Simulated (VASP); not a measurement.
# K8Au8F31 (a cell with a defect) in VASP: single point with PBEsol

Aim: the single point of K8Au8F31 (a cell with a defect) with PBEsol.

Program: VASP 6.6.1. These are calculated values, not measurements. Logs are shortened: lines on timing, memory, paths and dates and some standing lists are left out, and cuts for length are marked.

## Step 1: The cell of the first run

The cell holds a defect, 47 atoms: a = 8.557 Å, b = 8.557 Å, c = 11.333 Å, α = 90.00°, β = 90.00°, γ = 90.00°.

## Step 2: Single point, PBEsol, collinear spin

Input file INCAR:

```
ALGO = Normal
EDIFF = 1E-6
ENCUT = 520
GGA = PS
ISIF = 2
ISMEAR = -1
ISPIN = 2
LASPH = True
LCHARG = False
LMAXMIX = 4
LORBIT = 11
LREAL = Auto
LWAVE = False
MAGMOM = 0 0 0 0 0 0 0 0 0.4 0 0 0 0 0 0.05 0 0.2 0 0 0 0.12 0 0 0 0 0 0 0 0 0 0 0.14 0 0 0 0 0 0 0 0 0 0 0 0 0 0 0
NBANDS = 222
NELM = 150
NUPDOWN = 1.0
PREC = Accurate
SIGMA = 0.01
```

Input file KPOINTS:

```
k-points
0
Gamma
  1 1 1
```

Input file POSCAR:

```
K8Au8F31
1.0
    6.0505001800      6.0505001800      0.0000000000
   -6.0505001800      6.0505001800      0.0000000000
    0.0000000000      0.0000000000     11.3334568400
K Au F
8 8 31
Direct
   -0.0025691543      0.0043486498      0.7471863529
    0.0017033892      0.5006576609      0.2504855854
    0.5045118104     -0.0080041837      0.2483633799
    0.4965280237      0.4986258030      0.7497121361
    0.0014302884     -0.0028613222      0.2503817734
   -0.0023823187      0.4939436888      0.7471602735
    0.4962544648     -0.0001840295      0.7496493541
    0.5047735074      0.5062575671      0.2483470607
    0.2512764216      0.2488760158      0.4905534427
    0.2493458951      0.7491330759     -0.0010304308
    0.7463221308      0.2490656327      0.0051721219
    0.7512342819      0.7491686744      0.5010390405
    0.2519451100      0.2491328855      0.0014998726
    0.2535491166      0.7489868991      0.4988653590
    0.7513360156      0.2491390026      0.5078529985
    0.7495837790      0.7491035611     -0.0009465081
    0.0325648341      0.2491926532      0.6155636828
    0.0902012433      0.7489727086      0.1196083001
    0.5880916188      0.2490626505      0.1274921100
    0.5885317277      0.7493578264      0.6188868224
    0.1084138810      0.2487101148      0.3561298186
    0.0869703852      0.7492174420      0.8812859158
    0.5826360569      0.2492029142      0.8876798019
    0.5921592209      0.7491479751      0.3798943867
    0.4086395067      0.7492832281      0.8785633710
    0.9045430855      0.2491024114      0.8845382572
    0.9135755326      0.7489453697      0.3826568574
    0.2484992634      0.4091871309      0.8816138404
    0.2567884729      0.9087623808      0.3783999680
    0.7520227808      0.4091943079      0.3872817660
    0.7467173821      0.9101613482      0.8802513516
    0.4325430462      0.2490567420      0.5944948890
    0.4126020323      0.7490428867      0.1170423388
    0.9097365370      0.2489691500      0.1224541116
    0.9102236142      0.7491750546      0.6212097911
    0.2560657484      0.4097558940      0.1211230493
    0.2502794102      0.9095288782      0.6182543312
    0.7409586848      0.4123719515      0.6248389692
    0.7515927342      0.9098438101      0.1188625741
    0.2559115672      0.0884139465      0.1210497674
    0.2505056847      0.5889716045      0.6186372007
    0.7408953995      0.0862584903      0.6251078312
    0.7518388996      0.5880951195      0.1186677021
    0.2483153025      0.0891493789      0.8815748479
    0.2569694897      0.5886584279      0.3788039174
    0.7518906648      0.0887765989      0.3875083262
    0.7469630244      0.5883303782      0.8800357246
```

Potentials or basis: VASP PAW PBE potentials, release 64 (K_sv, Au, F).

Started as:

```bash
$ cat potpaw_PBE.64/K_sv/POTCAR potpaw_PBE.64/Au/POTCAR potpaw_PBE.64/F/POTCAR > POTCAR
$ mpirun -np 1 vasp_gam > vasp.out
```

OUTCAR:

```text
EDIFF = 1E-6
   ENCUT = 520
   GGA = PS
   ISIF = 2
   ISMEAR = -1
   ISPIN = 2
   LASPH = True
   LORBIT = 11
   LREAL = Auto
   NELM = 150
   NUPDOWN = 1.0
   PREC = Accurate

 ion  position               nearest neighbor table
   1  0.997  0.004  0.747-  17 2.59  42 2.69  35 2.71  26 2.73  44 2.73  37 2.73  31 2.74  22 2.77

   2  0.002  0.501  0.250-  21 2.63  18 2.70  27 2.71  43 2.71  34 2.71  45 2.73  36 2.74  30 2.75

   3  0.505  0.992  0.248-  24 2.67  39 2.67  33 2.67  29 2.68  19 2.69  40 2.70  46 2.77
   4  0.497  0.499  0.750-  38 2.63  41 2.69  25 2.70  28 2.71  47 2.71  20 2.72  23 2.75  32 2.82

   5  0.001  0.997  0.250-  21 2.63  18 2.70  27 2.71  39 2.71  34 2.71  29 2.73  40 2.74  46 2.75

   6  0.998  0.494  0.747-  17 2.59  38 2.69  35 2.71  26 2.73  28 2.73  41 2.73  47 2.74  22 2.77

   7  0.496  1.000  0.750-  42 2.63  37 2.69  25 2.70  44 2.71  31 2.72  20 2.72  23 2.75  32 2.82

   8  0.505  0.506  0.248-  24 2.66  43 2.67  33 2.67  45 2.68  19 2.69  36 2.70  30 2.76
   9  0.251  0.249  0.491-  32 1.95  21 1.95  17 2.35
  10  0.249  0.749  0.999-  22 1.93  25 1.93  18 1.93  33 1.93
  11  0.746  0.249  0.005-  26 1.92  34 1.93  23 1.93  19 1.94
  12  0.751  0.749  0.501-  35 1.93  20 1.93  27 1.93  24 1.93
  13  0.252  0.249  0.001-  44 1.93  28 1.93  40 1.93  36 1.93
  14  0.254  0.749  0.499-  41 1.93  37 1.93  29 1.93  45 1.93
  15  0.751  0.249  0.508-  42 1.93  38 1.93  30 1.93  46 1.93  17 2.70
  16  0.750  0.749  0.999-  47 1.93  31 1.93  39 1.93  43 1.93
  17  0.033  0.249  0.616-   9 2.35   6 2.59   1 2.59  15 2.70
  18  0.090  0.749  0.120-  10 1.93   5 2.70   2 2.70
  19  0.588  0.249  0.127-  11 1.94   3 2.69   8 2.69
  20  0.589  0.749  0.619-  12 1.93   7 2.72   4 2.72
  21  0.108  0.249  0.356-   9 1.95   5 2.63   2 2.63
  22  0.087  0.749  0.881-  10 1.93   1 2.77   6 2.77
  23  0.583  0.249  0.888-  11 1.93   4 2.75   7 2.75
[... 22 lines left out ...]
  46  0.752  0.089  0.388-  15 1.93   5 2.75   3 2.77
  47  0.747  0.588  0.880-  16 1.93   4 2.71   6 2.74

  LATTYP: Found a simple tetragonal cell.
 ALAT       =     8.5566994137
 C/A-ratio  =     1.3245126762

  Lattice vectors:

 A1 = (   6.0505001800,   6.0505001800,   0.0000000000)
 A2 = (  -6.0505001800,   6.0505001800,   0.0000000000)
 A3 = (   0.0000000000,   0.0000000000,  11.3334568400)

Analysis of symmetry for initial positions (statically):
=====================================================================
 Subroutine PRICEL returns:
 Original cell was already a primitive cell.

 Routine SETGRP: Setting up the symmetry group for a
 simple tetragonal supercell.

 Subroutine GETGRP returns: Found  1 space group operations
 (whereof  1 operations were pure point group operations)
 out of a pool of 16 trial point group operations.

The static configuration has the point symmetry C_1 .

Analysis of symmetry for dynamics (positions and initial velocities):
=====================================================================
 Subroutine PRICEL returns:
 Original cell was already a primitive cell.

 Routine SETGRP: Setting up the symmetry group for a
 simple tetragonal supercell.

 Subroutine GETGRP returns: Found  1 space group operations
 (whereof  1 operations were pure point group operations)
 out of a pool of 16 trial point group operations.

The dynamic configuration has the point symmetry C_1 .

Analysis of structural, dynamic, and magnetic symmetry:
=====================================================================
 Subroutine PRICEL returns:
 Original cell was already a primitive cell.

 Routine SETGRP: Setting up the symmetry group for a
 simple tetragonal supercell.

 Subroutine GETGRP returns: Found  1 space group operations
 (whereof  1 operations were pure point group operations)
 out of a pool of 16 trial point group operations.

The overall configuration has the point symmetry C_1 .

 Subroutine INISYM returns: Found  1 space group operations
 (whereof  1 operations are pure point group operations),
 and found     1 'primitive' translations

----------------------------------------------------------------------------------------

                                     Primitive cell

  volume of cell :     829.8029
[... 139 lines left out ...]
   total plane-waves  NPLWV = 344064
   dimension x,y,z NGX =    64 NGY =   64 NGZ =   84
   dimension x,y,z NGXF=   128 NGYF=  128 NGZF=  168
   ions per type =               8   8  31
   NGX,Y,Z   is equivalent  to a cutoff of  12.43, 12.43, 12.32 a.u.
   NGXF,Y,Z  is equivalent  to a cutoff of  24.87, 24.87, 24.64 a.u.
 SYSTEM =  unknown system
   PREC   = accura    normal or accurate (medium, high low for compatibility)
   ISTART =      0    job   : 0-new  1-cont  2-samecut
   ICHARG =      2    charge: 1-file 2-atom 10-const
   ISPIN  =      2    spin polarized calculation?
   LNONCOLLINEAR =      F non collinear calculations
   LSORBIT =      F    spin-orbit coupling
   LASPH  =      T    aspherical Exc in radial PAW
   ENCUT  =  520.0 eV  38.22 Ry    6.18 a.u.  15.91 15.91 21.07*2*pi/ulx,y,z
   NELM   =    150;   NELMIN=  2; NELMDL= -5     # of ELM steps
   EDIFF  = 0.1E-05   stopping-criterion for ELM
   LREAL  =      T    real-space projection
   EDIFFG = 0.1E-04   stopping-criterion for IOM
   NSW    =      0    number of steps for IOM
   IBRION =     -1    ionic relax: 0-MD 1-quasi-New 2-CG
   NFREE  =      0    steps in history (QN), initial steepest desc. (CG)
   ISIF   =      2    stress and relaxation
   ISYM   =      2    0-nonsym 1-usesym 2-fastsym
   POTIM  = 0.5000    time-step for ionic-motion
   TEBEG  =    0.0;   TEEND  =   0.0 temperature during run
   PSTRESS=    0.0 pullay stress
   NELECT =     377.0000    total number of electrons
   NUPDOWN=       1.0000    fix difference up-down
   EMIN   =  10.00;   EMAX   =-10.00  energy-range for DOS
   EFERMI =   0.00;   METHOD = LEGACY
   ISMEAR =    -1;   SIGMA  =   0.01  broadening in eV -4-tet -1-fermi 0-gaus
   EFERMI_NEDOS =   21; number of points for ismear=-14 and -15
   IALGO  =     38    algorithm
   IMIX   =      4    mixing-type and parameters
     AMIX     =   0.40;   BMIX     =  1.00
     AMIX_MAG =   1.60;   BMIX_MAG =  1.00
  volume/ion in A,a.u.               =      17.66       119.14
  Fermi-wavevector in a.u.,A,eV,Ry     =   1.258530  2.378277 21.550243  1.583898
  Thomas-Fermi vector in A             =   2.392135
   LORBIT       =     11    0 simple, 1 ext, 2 COOP (PROOUT), +10 PAW based schemes
   GGA     = PS    functional components
   LHFCALC =     F    Hartree Fock is set to
   AEXX    =    0.0000 exact exchange contribution
   IVDW    =     0    specifies the selected vdW correction
   LEPSILON=     F    determine dielectric tensor
   LRPA    =     F    only Hartree local field effects (RPA)
 spin polarized calculation
  energy-cutoff  :      520.00
  volume of cell :      829.80
 maximum number of plane-waves:     11166
 NGX is ok and might be reduce to    64
   NGX = 31   NGY = 31   NGZ = 43

 number of electron     376.9999916 magnetization       1.0000013

 Free energy of the ion-electron system (eV)
  ---------------------------------------------------
  ext. energy  EPLUGINS =         0.00000000
  ---------------------------------------------------
  free energy    TOTEN  =      -182.64120735 eV

  energy without entropy =     -182.64120735  energy(sigma->0) =     -182.64120735

 E-fermi :  -0.8652     XC(G=0):  -8.7014

 val. band max:       -1.1600778207   @ k =   0.0000   0.0000   0.0000
 cond. band min:      -0.4945051635   @ k =   0.0000   0.0000   0.0000
 fundamental gap:      0.6655726571
 Fermi energy:        -0.8651773901

 spin component 1

 k-point     1 :       0.0000    0.0000    0.0000
  band No.  band energies     occupation
      1     -28.1690      1.00000
      2     -28.1568      1.00000
      3     -27.7838      1.00000
      4     -27.7765      1.00000
      5     -27.7720      1.00000
      6     -27.7622      1.00000
[... 192 lines left out ...]
    199       4.6293      0.00000
    200       5.0972      0.00000
 Fermi energy:        -0.8651773901

 spin component 2

 k-point     1 :       0.0000    0.0000    0.0000
  band No.  band energies     occupation
      1     -28.1686      1.00000
      2     -28.1564      1.00000
      3     -27.7838      1.00000
      4     -27.7762      1.00000
      5     -27.7721      1.00000
      6     -27.7620      1.00000
[... 192 lines left out ...]
    199       4.6880      0.00000
    200       5.1098      0.00000
 [bands above 200 left out]

------------------------ aborting loop because EDIFF is reached ----------------------------------------

  FORCE on cell =-STRESS in cart. coord.  units (eV):
  Direction    XX          YY          ZZ          XY          YZ          ZX
  --------------------------------------------------------------------------------------
  -------------------------------------------------------------------------------------
  Total        0.2162266      0.2289900      1.8790721     -0.5496671      1.0694621      1.0678011
  in kB        0.4174888      0.4421322      3.6280987     -1.0612932      2.0649096      2.0617026
  external PRESSURE =       1.4959065 kB  Pullay stress =       0.0000000 kB

 VOLUME and BASIS-vectors are now :
 -----------------------------------------------------------------------------
  energy-cutoff  :      520.00
  volume of cell :      829.80
      direct lattice vectors                 reciprocal lattice vectors
     6.050500180  6.050500180  0.000000000     0.082637796  0.082637796  0.000000000
    -6.050500180  6.050500180  0.000000000    -0.082637796  0.082637796  0.000000000
     0.000000000  0.000000000 11.333456840     0.000000000  0.000000000  0.088234333

 POSITION                                       TOTAL-FORCE (eV/Angst)
 -----------------------------------------------------------------------------------
      6.00864      6.06127      8.46820         0.024785     -0.035827      0.036128
     -3.01892      3.03954      2.83887         0.028445     -0.039736      0.022477
     -2.94952      9.05462      2.81482         0.044128      0.018498     -0.027215
     -0.01269      6.02118      8.49683         0.038082     -0.047170     -0.023853
     -6.02453      6.04184      2.83769        -0.041110      0.021961      0.025099
      3.04748      9.02469      8.46791        -0.036888      0.023462      0.038959
[... 39 lines left out ...]
      4.01217      5.08646      4.39181         0.093183     -0.105094     -0.127291
      0.95981      8.07919      9.97385         0.069738     -0.062575     -0.087826
 -----------------------------------------------------------------------------------
    total drift:                               -0.004537     -0.020095      0.003907

  FREE ENERGIE OF THE ION-ELECTRON SYSTEM (eV)
  ---------------------------------------------------
  free  energy   TOTEN  =      -182.6412073482 eV

  energy  without entropy=     -182.6412073482  energy(sigma->0) =     -182.64120735

 total charge

# of ion       s       p       d       tot
------------------------------------------
    1        1.952   5.578   0.023   7.554
    2        1.952   5.578   0.022   7.552
    3        1.952   5.577   0.022   7.551
    4        1.952   5.577   0.022   7.551
    5        1.952   5.578   0.022   7.552
    6        1.952   5.578   0.023   7.554
[... 39 lines left out ...]
   46        1.737   4.302   0.000   6.039
   47        1.738   4.301   0.000   6.039
--------------------------------------------------
tot         73.962 181.531  68.455 323.948

 magnetization (x)

# of ion       s       p       d       tot
------------------------------------------
    1        0.000   0.000  -0.000   0.000
    2       -0.000   0.000   0.000   0.000
    3        0.000   0.000   0.000   0.000
    4       -0.000  -0.000  -0.000  -0.000
    5       -0.000   0.000   0.000   0.000
    6        0.000   0.000  -0.000   0.000
[... 39 lines left out ...]
   46        0.000   0.000   0.000   0.000
   47        0.000   0.000   0.000   0.000
--------------------------------------------------
tot          0.100   0.366   0.397   0.863
```

Run time: 8.5 min. Hardware: 1 thread of Intel Xeon Platinum 8375C at 2.90GHz (Ice Lake), shared host; peak memory 1 GiB.

What came out:

```
Free energy                                           : -182.6412 eV
Pressure                                              : 0.1 GPa
Largest force                                         : 1.278 eV/Å
Net moment                                            : 1.00 μB per cell
Site moments                                          : K +0.00, -0.00 (each value once); Au +0.49, +0.00, +0.01 (each value once); F +0.24, +0.00, +0.05, +0.01, -0.00 (each value once) μB
Valence electrons inside the program's atomic spheres : K 7.55; Au 9.44, 9.56, 9.55 (each value once); F 5.99, 6.04 (each value once)
```

Forces on the atoms (eV/Å):
```
K    0.025 -0.036  0.036
K    0.028 -0.040  0.022
K    0.044  0.018 -0.027
K    0.038 -0.047 -0.024
K   -0.041  0.022  0.025
K   -0.037  0.023  0.039
K   -0.043  0.035 -0.027
K    0.020  0.047 -0.025
Au  -0.486 -0.485  0.274
Au   0.006  0.007  0.003
Au  -0.023 -0.020  0.011
Au  -0.004 -0.005 -0.007
Au   0.002  0.003 -0.009
Au  -0.002  0.000  0.041
Au  -0.129 -0.128 -0.280
Au   0.001  0.002  0.008
F    0.766  0.764 -0.680
F   -0.058 -0.058  0.084
F   -0.056 -0.057  0.078
F   -0.070 -0.072  0.077
F   -0.233 -0.234  0.050
F   -0.069 -0.070 -0.098
F   -0.055 -0.055 -0.060
F   -0.072 -0.075 -0.087
F    0.056  0.057 -0.080
F    0.073  0.076 -0.099
F    0.071  0.072 -0.079
F   -0.077  0.062 -0.080
F   -0.084  0.116 -0.046
F   -0.108  0.091 -0.127
F   -0.063  0.069 -0.087
F   -0.011 -0.011  0.533
F    0.061  0.065  0.089
F    0.061  0.063  0.067
F    0.077  0.079  0.096
F   -0.063  0.082  0.091
F   -0.068  0.051  0.030
F   -0.070  0.123  0.162
F   -0.063  0.057  0.081
F    0.082 -0.060  0.093
F    0.051 -0.071  0.032
F    0.125 -0.072  0.162
F    0.061 -0.065  0.081
F    0.061 -0.077 -0.080
F    0.115 -0.079 -0.045
F    0.093 -0.105 -0.127
F    0.070 -0.063 -0.088
```

Stress tensor (GPa, compression positive):
```
 0.04 -0.11  0.21
-0.11  0.04  0.21
 0.21  0.21  0.36
```

Caveat: the k points lie up to 0.73 Å⁻¹ apart; the PAW data sets were made with another functional, which shifts forces and pressure a little; spin-orbit coupling is left out, which moves the levels of the heavy elements; the total moment is fixed, so each spin has its own Fermi level and the state may be an excited one.
